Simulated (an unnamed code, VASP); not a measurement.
# Zr3N4 (Pnma): VASP beside the unnamed code, part 3 of 3

Wanted: the spread between two codes on one cell, functional and k mesh. Of the first pair: The structure shown is the start of the unnamed-code relaxation below; VASP solves that cell, so the two are compared at the walk's first step.

VASP 6.6.1 and the unnamed code.

So far. Step 4 (Side by side): The forces differ by 12 meV/Å r.m.s., which is 32.1 % of the r.m.s. force of 0.038 eV/Å (both taken over all components). Step 5 (unnamed code: relaxation, LDA): This is the run of step 2 again, met here at its other cell.

**6. VASP: single point, LDA, relaxed cell, pair 2**

Level of this step: LDA; plane waves and PAW (Zr_sv, N) (VASP).

The same cell, functional (in two slightly different forms), mesh and smearing now go to VASP, with its own data sets.

File INCAR:

```
SYSTEM = Zr3N4
PREC = Accurate
ENCUT = 600
EDIFF = 1E-06
NELM = 120
ISMEAR = -1
SIGMA = 0.01
LREAL = .FALSE.
ALGO = Normal
GGA = CA
NBANDS = 132
LASPH = .TRUE.
LORBIT = 11
LWAVE = .FALSE.
LCHARG = .FALSE.
ISIF = 2
GGA_COMPAT = .FALSE.
EFERMI = MIDGAP
KPAR = 4
```

File POSCAR:

```
Zr3N4
1.0
    9.5634591279      0.0000000000      0.0000000000
    0.0000000000      3.2489130033      0.0000000000
    0.0000000000      0.0000000000     10.7104077620
Zr N
12 16
Direct
    0.7335734298      0.2500000000      0.6499636414
    0.2664265702      0.7500000000      0.3500363586
    0.2335734298      0.2500000000      0.8500363586
    0.7664265702      0.7500000000      0.1499636414
    0.6086694971      0.2500000000      0.9069274324
    0.3913305029      0.7500000000      0.0930725676
    0.1086694971      0.2500000000      0.5930725676
    0.8913305029      0.7500000000      0.4069274324
    0.5686931887      0.2500000000      0.3770033105
    0.4313068113      0.7500000000      0.6229966895
    0.0686931887      0.2500000000      0.1229966895
    0.9313068113      0.7500000000      0.8770033105
    0.3974850284      0.2500000000      0.9719320533
    0.6025149716      0.7500000000      0.0280679467
    0.8974850284      0.2500000000      0.5280679467
    0.1025149716      0.7500000000      0.4719320533
    0.0024545066      0.2500000000      0.7731005956
    0.9975454934      0.7500000000      0.2268994044
    0.5024545066      0.2500000000      0.7268994044
    0.4975454934      0.7500000000      0.2731005956
    0.8553522009      0.2500000000      0.0188193002
    0.1446477991      0.7500000000      0.9811806998
    0.3553522009      0.2500000000      0.4811806998
    0.6446477991      0.7500000000      0.5188193002
    0.7345762716      0.7500000000      0.7869535303
    0.2654237284      0.2500000000      0.2130464697
    0.2345762716      0.7500000000      0.7130464697
    0.7654237284      0.2500000000      0.2869535303
```

File KPOINTS:

```
Automatic mesh
0
Gamma
3 8 3
0 0 0
```

Potentials, in the order of the species: Zr_sv and N (LDA family, release 64).

On the command line:

```console
mpirun -np 4 vasp_std
```

The log of the run:

```text
[banner, memory and clock lines left out]
running    4 mpi-ranks, on    1 nodes
[...]
[... a notice as in an earlier step ...]

 LDA part: xc-table for (Slater(with rela. corr.)+CA(PZ))
 , standard interpolation
 POSCAR, INCAR and KPOINTS ok, starting setup
[...]
entering main loop
       N       E                     dE             d eps       ncg     rms          rms(c)
DAV:   1     0.252790369176E+04    0.25279E+04   -0.13121E+05  5280   0.193E+03
DAV:   2    -0.716388927588E+02   -0.25995E+04   -0.25023E+04  5984   0.536E+02
DAV:   3    -0.349612415485E+03   -0.27797E+03   -0.27536E+03  7616   0.148E+02
DAV:   4    -0.367319737143E+03   -0.17707E+02   -0.17686E+02  7992   0.322E+01
[...]
DAV:  13    -0.305862752556E+03    0.47395E-04   -0.26357E-04  6432   0.522E-02    0.226E-02
DAV:  14    -0.305862748772E+03    0.37845E-05   -0.22336E-05  6904   0.147E-02    0.684E-03
DAV:  15    -0.305862748298E+03    0.47431E-06   -0.34015E-06  4720   0.515E-03
   1 F= -.30586275E+03 E0= -.30586275E+03  d E =0.000000E+00
```

Parts of OUTCAR (step 6):

```text
  Total        1.1268875      1.4702058      1.4548575      0.0000000      0.0000000      0.0000000
  in kB        5.4254035      7.0783108      7.0044163      0.0000000      0.0000000      0.0000000
  external PRESSURE =       6.5027102 kB  Pullay stress =       0.0000000 kB

 POSITION                                       TOTAL-FORCE (eV/Angst)
 -----------------------------------------------------------------------------------
      7.01550      0.81223      6.96138        -0.001778     -0.000000      0.009954
      2.54796      2.43668      3.74903         0.001778     -0.000000     -0.009954
      2.23377      0.81223      9.10424        -0.001778      0.000000     -0.009954
      7.32969      2.43668      1.60617         0.001778     -0.000000      0.009954
      5.82099      0.81223      9.71356         0.027713      0.000000     -0.023767
      3.74247      2.43668      0.99685        -0.027713      0.000000      0.023767
      1.03926      0.81223      6.35205         0.027713      0.000000      0.023767
      8.52420      2.43668      4.35836        -0.027713      0.000000     -0.023767
      5.43867      0.81223      4.03786         0.003326      0.000000      0.027725
      4.12479      2.43668      6.67255        -0.003326      0.000000     -0.027725
      0.65694      0.81223      1.31734         0.003326     -0.000000     -0.027725
      8.90651      2.43668      9.39306        -0.003326      0.000000      0.027725
      3.80133      0.81223     10.40979         0.013783      0.000000     -0.010039
      5.76213      2.43668      0.30062        -0.013783      0.000000      0.010039
[...]
-----------------------------------------------------------------------------------
    total drift:                                0.000000      0.000000      0.000000

  FREE ENERGIE OF THE ION-ELECTRON SYSTEM (eV)
  ---------------------------------------------------
  free  energy   TOTEN  =      -305.8627482975 eV

  energy  without entropy=     -305.8627482975  energy(sigma->0) =     -305.86274830

[... 1 part as in an earlier step ...]

[... 2 further parts left out ...]
[key lines of the parts left out:]
E-fermi :   9.4463
```

The run ends at a pressure of 0.65 GPa, with forces up to 0.037 eV/Å.

**7. Comparison**

What differs besides the data sets and the points named for the pairs above, as far as they apply: the cutoff is 420 eV in the unnamed code and 600 eV in VASP; the unnamed code's pressure holds a Pulay correction, VASP's none. Total energies have different zeros and are not compared.

The two programs side by side:

| quantity | unnamed code | VASP | difference |
| --- | --- | --- | --- |
| pressure (GPa) | 0.00 | 0.65 | -0.65 |
| gap on the k mesh (eV) | 1.009 | 1.004 | +0.005 |

The largest component of a force difference here is 28 meV/Å. A gap on the mesh is an upper bound, since the band edges may lie between its points.

**8. Outcome**

| Item | Value |
| --- | --- |
| r.m.s. force difference (single point, LDA, start cell, pair 1) | 12 meV/Å |
| r.m.s. force difference (single point, LDA, relaxed cell, pair 2) | 13 meV/Å |
| difference in pressure (single point, LDA, relaxed cell, pair 2) | -0.65 GPa |

**Reading.** The r.m.s. force difference is 13 meV/Å (single point, LDA, relaxed cell, pair 2), beyond the 12 meV/Å picked in this series as the mark of a large difference. What causes the difference of the single point, LDA, start cell, pair 1 pair stays open here. What causes the difference of the single point, LDA, relaxed cell, pair 2 pair stays open here. Such differences can come from data sets, numerical settings and the points named under the comparisons, not from the functional's error against experiment.

[Lines on the potential files, build, host, timing and source positions are cut from VASP's logs without a mark.]

[Logs are printed without paths, hosts, clocks, repeated set-up lines and the standing remarks that a program may print on its own settings, such as how far it seeks lower states.]

[Hosts, paths, dates, database ids (printed as entryN), source tags and the programs' standing remarks are cut or masked in the printed files.]

[VASP runs that did not converge can be left out without a line of their own.]
